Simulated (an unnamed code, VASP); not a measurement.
**K2Se: VASP beside the unnamed code**

One calculation is typed for both programs; each brings its own data sets and cutoff. How far apart do they land? The cell is taken from a series of VASP runs on this material, whose earlier steps may have relaxed, scaled or displaced it; both programs get it as it stands.

Program: the unnamed code. Level of theory: plane waves, with VASP 6.6.1 beside it; zone-centre phonons at LDA. Results are calculated unless marked as measured.

## 1. Starting point

Symmetry: Fm-3m, No. 225, cubic system. Conventional cell: a = 7.389 Å, b = 7.389 Å, c = 7.389 Å, α = 90.00°, β = 90.00°, γ = 90.00°. Nearest to Se lie 8 K at 3.20 Å. Nearest to K lie 4 Se at 3.20 Å. Farther neighbours and most contacts between anions are not listed.

## 2. VASP: zone-centre phonons, LDA

Second derivatives magnify differences that forces hide, and they need a tight electronic threshold.

Lines of VASP's logs that name or quote its potential files are left out.

INCAR

```
SYSTEM = K2Se
PREC = Accurate
ENCUT = 500
EDIFF = 1E-08
NELM = 100
ISMEAR = 0
SIGMA = 0.03
LREAL = .FALSE.
ALGO = Normal
GGA = CA
NBANDS = 18
LORBIT = 11
LWAVE = .FALSE.
LCHARG = .FALSE.
KPAR = 4
IBRION = 8
LEPSILON = .TRUE.
LPEAD = .TRUE.
ISIF = 2
```

POSCAR

```
K2Se
1.0
    0.0000000000      3.6942757892      3.6942757892
    3.6942757892      0.0000000000      3.6942757892
    3.6942757892      3.6942757892      0.0000000000
Se K
1 2
Direct
    0.0000000000      0.0000000000      0.0000000000
    0.7500000000      0.7500000000      0.7500000000
    0.2500000000      0.2500000000      0.2500000000
```

KPOINTS

```
Automatic mesh
0
Gamma
10 10 10
0 0 0
```

PAW data sets: Se and K_sv (LDA family, release 64).

Command:

```sh
mpirun -np 4 vasp_std
```

Numbers of over 12 decimals in the logs are rounded to 6 here.

Output:

```text
[banner, memory and clock lines left out]
running    4 mpi-ranks, on    1 nodes
 distrk:  each k-point on    1 cores,    4 groups
 distr:  one band on    1 cores,    1 groups

 POSCAR found type information on POSCAR SeK
 POSCAR found :  2 types and       3 ions
 LDA part: xc-table for (Slater(with rela. corr.)+CA(PZ))
 , standard interpolation
 POSCAR, INCAR and KPOINTS ok, starting setup
 FFT: planning ... GRIDC
 FFT: planning ... GRID_SOFT
 FFT: planning ... GRID
 WAVECAR not read
 entering main loop
       N       E                     dE             d eps       ncg     rms          rms(c)
DAV:   1     0.156749013992E+03    0.15675E+03   -0.10826E+04  1692   0.113E+03
DAV:   2     0.256078678221E+01   -0.15419E+03   -0.14981E+03  1798   0.335E+02
DAV:   3    -0.106100192181E+02   -0.13171E+02   -0.13131E+02  3086   0.731E+01
DAV:   4    -0.109341222190E+02   -0.32410E+00   -0.32392E+00  2424   0.106E+01
DAV:   5    -0.109450432804E+02   -0.10921E-01   -0.10920E-01  2742   0.133E+00    0.594E+00
DAV:   6    -0.100059693344E+02    0.93907E+00   -0.22875E+00  2100   0.633E+00    0.479E+00
DAV:   7    -0.990226731743E+01    0.10370E+00   -0.93302E-01  2184   0.331E+00    0.325E+00
DAV:   8    -0.991977470334E+01   -0.17507E-01   -0.33807E-01  1834   0.261E+00    0.157E+00
DAV:   9    -0.989624584420E+01    0.23529E-01   -0.10059E-01  1926   0.118E+00    0.365E-01
DAV:  10    -0.989710811011E+01   -0.86227E-03   -0.97927E-03  2300   0.408E-01    0.107E-01
DAV:  11    -0.989722622632E+01   -0.11812E-03   -0.31181E-04  1988   0.809E-02    0.116E-01
DAV:  12    -0.989724161090E+01   -0.15385E-04   -0.50448E-05  2730   0.347E-02    0.570E-02
DAV:  13    -0.989721449135E+01    0.27120E-04   -0.15256E-04  2150   0.505E-02    0.124E-02
DAV:  14    -0.989721543807E+01   -0.94672E-06   -0.10998E-05  2258   0.172E-02    0.782E-03
DAV:  15    -0.989721559351E+01   -0.15543E-06   -0.92138E-07  2524   0.372E-03    0.397E-03
DAV:  16    -0.989721552439E+01    0.69115E-07   -0.20557E-07  1766   0.185E-03    0.919E-04
DAV:  17    -0.989721551841E+01    0.59815E-08   -0.71438E-08  1584   0.960E-04
   1 F= -.98972155E+01 E0= -.98972155E+01  d E =-.866488E-14
 Linear response reoptimize wavefunctions to high precision
DAV:   1    -0.989721551891E+01   -0.50227E-09   -0.51529E-09  1954   0.375E-04
DAV:   2    -0.989721551899E+01   -0.73214E-10   -0.26542E-10  1150   0.968E-05
 Linear response to external field (no local field effect), progress :
  Direction:   1
       N       E                     dE             d eps       ncg     rms          rms(c)
RMM:   1    -0.779548966420E+00   -0.77955E+00   -0.23554E+00  2140   0.455E+00
RMM:   2    -0.854586112637E+00   -0.75037E-01   -0.17413E-01  2307   0.134E+00
RMM:   3    -0.869895673614E+00   -0.15310E-01   -0.38035E-02  2633   0.497E-01
RMM:   4    -0.871910154420E+00   -0.20145E-02   -0.56378E-03  2642   0.167E-01
RMM:   5    -0.872148109752E+00   -0.23796E-03   -0.13834E-03  2687   0.739E-02
RMM:   6    -0.872192392139E+00   -0.44282E-04   -0.22149E-04  2748   0.292E-02
RMM:   7    -0.872198599033E+00   -0.62069E-05   -0.13136E-04  2669   0.130E-02
RMM:   8    -0.872200848134E+00   -0.22491E-05   -0.13286E-04  2491   0.577E-03
RMM:   9    -0.872201355158E+00   -0.50702E-06   -0.79668E-05  2320   0.279E-03
RMM:  10    -0.872201465552E+00   -0.11039E-06   -0.34600E-05  2044   0.141E-03
RMM:  11    -0.872201498428E+00   -0.32876E-07   -0.19769E-05  1591   0.871E-04
RMM:  12    -0.872201500338E+00   -0.19098E-08   -0.12031E-05  1361   0.638E-04
RMM:  13    -0.872201505652E+00   -0.53147E-08   -0.88134E-06  1188   0.540E-04
RMM:  14    -0.872201504495E+00    0.11573E-08   -0.72819E-06  1106   0.500E-04
RMM:  15    -0.872201506435E+00   -0.19396E-08   -0.65171E-06   975   0.482E-04
RMM:  16    -0.872201505047E+00    0.13874E-08   -0.61411E-06   883   0.476E-04
RMM:  17    -0.872201505698E+00   -0.65064E-09   -0.58544E-06   867   0.474E-04
 change of polarisation eV/A/(eV/A) component  1 :     1.744     0.148     0.048
 dielectric tensor                  component  1 :     4.130     0.266     0.087
 Linear response to external field (no local field effect), progress :
  Direction:   2
       N       E                     dE             d eps       ncg     rms          rms(c)
RMM:   1    -0.733558482345E+00   -0.73356E+00   -0.20812E+00  2135   0.449E+00
RMM:   2    -0.811268503937E+00   -0.77710E-01   -0.18570E-01  2280   0.134E+00
RMM:   3    -0.826853927490E+00   -0.15585E-01   -0.38589E-02  2597   0.502E-01
RMM:   4    -0.828904521936E+00   -0.20506E-02   -0.54167E-03  2634   0.167E-01
RMM:   5    -0.829147554378E+00   -0.24303E-03   -0.13848E-03  2679   0.753E-02
RMM:   6    -0.829192046234E+00   -0.44492E-04   -0.22787E-04  2691   0.297E-02
RMM:   7    -0.829198914007E+00   -0.68678E-05   -0.17352E-04  2690   0.135E-02
RMM:   8    -0.829201185695E+00   -0.22717E-05   -0.22819E-04  2450   0.599E-03
RMM:   9    -0.829201621163E+00   -0.43547E-06   -0.90426E-05  2283   0.297E-03
[...]
Direction:   1
       N       E                     dE             d eps       ncg     rms          rms(c)
RMM:   1    -0.761111370465E+00   -0.76111E+00   -0.22733E+00  4488   0.452E+00
RMM:   2    -0.827287619498E+00   -0.66176E-01   -0.16714E-01  4737   0.130E+00    0.228E+00
[...]
RMM:  14    -0.759014160639E+00    0.32448E-04   -0.36220E-05  7505   0.273E-03    0.509E-04
RMM:  15    -0.759003882311E+00    0.10278E-04   -0.22104E-05  8250   0.121E-03    0.310E-04
RMM:  16    -0.759004758662E+00   -0.87635E-06   -0.14474E-05  8558   0.724E-04    0.208E-04
RMM:  17    -0.759003885728E+00    0.87293E-06   -0.69453E-06  7994   0.528E-04    0.139E-04
RMM:  18    -0.759003916014E+00   -0.30286E-07    0.88664E-07  6892   0.425E-04    0.666E-05
RMM:  19    -0.759004262297E+00   -0.34628E-06    0.21331E-06  6297   0.385E-04    0.382E-05
RMM:  20    -0.759004399280E+00   -0.13698E-06    0.32502E-06  5674   0.366E-04    0.106E-05
RMM:  21    -0.759004496995E+00   -0.97715E-07    0.42390E-06  5145   0.355E-04    0.333E-06
 change of polarisation eV/A/(eV/A) component  2 :     0.062     1.359    -0.027
 dielectric tensor                  component  2 :     0.112     3.438    -0.049
 Linear response to external field, progress :
  Direction:   3
       N       E                     dE             d eps       ncg     rms          rms(c)
RMM:   1    -0.760629039114E+00   -0.76063E+00   -0.22682E+00  4507   0.453E+00
RMM:   2    -0.827274857713E+00   -0.66646E-01   -0.16594E-01  4766   0.130E+00    0.228E+00
RMM:   3    -0.723152472497E+00    0.10412E+00   -0.19165E-01  5515   0.182E+00    0.120E+00
RMM:   4    -0.734399423590E+00   -0.11247E-01   -0.14548E-01  7579   0.156E+00    0.281E-01
RMM:   5    -0.754417763510E+00   -0.20018E-01   -0.19125E-02  7607   0.571E-01    0.557E-02
RMM:   6    -0.757322640616E+00   -0.29049E-02   -0.75073E-03  8761   0.254E-01    0.490E-02
RMM:   7    -0.758775167660E+00   -0.14525E-02   -0.32025E-03  8197   0.122E-01    0.274E-02
RMM:   8    -0.758980554767E+00   -0.20539E-03   -0.18596E-03  9159   0.662E-02    0.149E-02
RMM:   9    -0.759032460567E+00   -0.51906E-04   -0.89143E-04  8234   0.375E-02    0.562E-03
RMM:  10    -0.759043841544E+00   -0.11381E-04   -0.45312E-04  9401   0.174E-02    0.389E-03
RMM:  11    -0.759035572384E+00    0.82692E-05   -0.29972E-04  9225   0.923E-03    0.120E-03
RMM:  12    -0.759027383527E+00    0.81889E-05   -0.14933E-04  9649   0.464E-03    0.131E-03
RMM:  13    -0.759049093579E+00   -0.21710E-04   -0.86591E-05  8317   0.297E-03    0.359E-03
RMM:  14    -0.759017063866E+00    0.32030E-04   -0.36192E-05  7513   0.273E-03    0.551E-04
RMM:  15    -0.759006623704E+00    0.10440E-04   -0.21598E-05  8235   0.122E-03    0.303E-04
RMM:  16    -0.759007320882E+00   -0.69718E-06   -0.10319E-05  8618   0.730E-04    0.207E-04
RMM:  17    -0.759006340577E+00    0.98031E-06   -0.11954E-05  8041   0.531E-04    0.138E-04
RMM:  18    -0.759006508268E+00   -0.16769E-06   -0.44110E-06  6899   0.427E-04    0.628E-05
RMM:  19    -0.759006763414E+00   -0.25515E-06   -0.33501E-06  6287   0.385E-04    0.380E-05
RMM:  20    -0.759006903901E+00   -0.14049E-06   -0.19506E-06  5650   0.367E-04    0.807E-06
 change of polarisation eV/A/(eV/A) component  3 :    -0.002     0.033     1.359
 dielectric tensor                  component  3 :    -0.003     0.059     3.438
 Linear response DOF=           2
 Linear response progress:
  Degree of freedom:   1/  2
       N       E                     dE             d eps       ncg     rms          rms(c)
RMM:   1    -0.919584580395E-01   -0.91958E-01    0.60308E-02  8109   0.999E-01
RMM:   2    -0.903804375456E-01    0.15780E-02   -0.32072E-03  6757   0.237E-01    0.116E-01
RMM:   3    -0.906687371987E-01   -0.28830E-03   -0.50923E-04  7128   0.866E-02    0.706E-02
RMM:   4    -0.911251455640E-01   -0.45641E-03   -0.24567E-04  6864   0.614E-02    0.131E-02
RMM:   5    -0.910675359003E-01    0.57610E-04   -0.43516E-05  7843   0.227E-02    0.721E-03
RMM:   6    -0.910842942332E-01   -0.16758E-04   -0.78778E-06  8200   0.882E-03    0.246E-03
RMM:   7    -0.910878916702E-01   -0.35974E-05   -0.15696E-06  8676   0.350E-03    0.133E-03
RMM:   8    -0.910869331540E-01    0.95852E-06   -0.67259E-09  8629   0.163E-03    0.206E-04
RMM:   9    -0.910867285921E-01    0.20456E-06    0.12219E-05  8874   0.843E-04    0.143E-04
RMM:  10    -0.910867430325E-01   -0.14440E-07   -0.90472E-07  9258   0.440E-04    0.528E-05
RMM:  11    -0.910866398054E-01    0.10323E-06    0.36218E-06  9180   0.244E-04    0.375E-05
RMM:  12    -0.910866762546E-01   -0.36449E-07   -0.49620E-07  9192   0.170E-04    0.113E-05
RMM:  13    -0.910866532161E-01    0.23038E-07    0.71544E-07  9754   0.121E-04    0.107E-05
RMM:  14    -0.910866501861E-01    0.30300E-08   -0.23806E-08  9103   0.977E-05    0.571E-06
 first order change of Fermi-energy  -0.18914E-01
 force on displaced ion       1 direction 1 :  -2.888   0.000   0.000
 Born effective charge ion    1 direction 1 :  -1.848   0.000   0.000
 Linear response progress:
  Degree of freedom:   2/  2
       N       E                     dE             d eps       ncg     rms          rms(c)
RMM:   1    -0.318053398411E+00   -0.31805E+00    0.24912E-01  9095   0.450E+00
RMM:   2    -0.311336919835E+00    0.67165E-02   -0.43651E-02 11734   0.123E+00    0.857E-02
RMM:   3    -0.313130898455E+00   -0.17940E-02   -0.49178E-03 13477   0.344E-01    0.485E-02
RMM:   4    -0.313246647000E+00   -0.11575E-03   -0.31440E-04 14877   0.766E-02    0.247E-02
RMM:   5    -0.313289212132E+00   -0.42565E-04   -0.42370E-05 14899   0.286E-02    0.310E-03
RMM:   6    -0.313281985815E+00    0.72263E-05   -0.89732E-06 15669   0.120E-02    0.253E-03
RMM:   7    -0.313278099246E+00    0.38866E-05   -0.23055E-06 15616   0.548E-03    0.146E-03
RMM:   8    -0.313269422823E+00    0.86764E-05   -0.14378E-06 15072   0.291E-03    0.459E-04
RMM:   9    -0.313271512677E+00   -0.20899E-05   -0.84685E-07 16009   0.170E-03    0.229E-04
RMM:  10    -0.313270426907E+00    0.10858E-05   -0.82966E-07 16262   0.973E-04    0.627E-05
RMM:  11    -0.313270058380E+00    0.36853E-06    0.43429E-07 16158   0.650E-04    0.471E-05
RMM:  12    -0.313270238653E+00   -0.18027E-06   -0.33520E-07 15935   0.482E-04    0.187E-05
RMM:  13    -0.313270201521E+00    0.37132E-07   -0.17185E-07 16487   0.392E-04    0.168E-05
RMM:  14    -0.313270237446E+00   -0.35925E-07   -0.99511E-08 16049   0.337E-04    0.261E-05
RMM:  15    -0.313270243440E+00   -0.59948E-08   -0.60530E-08 15733   0.309E-04    0.292E-05
 first order change of Fermi-energy   0.38796E-05
 force on displaced ion       2 direction 1 :  -1.977  -0.000  -0.000
 Born effective charge ion    2 direction 1 :   0.924   0.000   0.000
 Born effective charges drift removed
 Linear response finished
```

(Continued in part 2 of 2.)

[Lines on the potential files, build, host, timing and source positions are cut from VASP's logs without a mark.]

[Logs are printed without paths, hosts, clocks, repeated set-up lines and the standing remarks that a program may print on its own settings, such as how far it seeks lower states.]

[Hosts, paths, dates, database ids (printed as entryN), source tags and the programs' standing remarks are cut or masked in the printed files.]
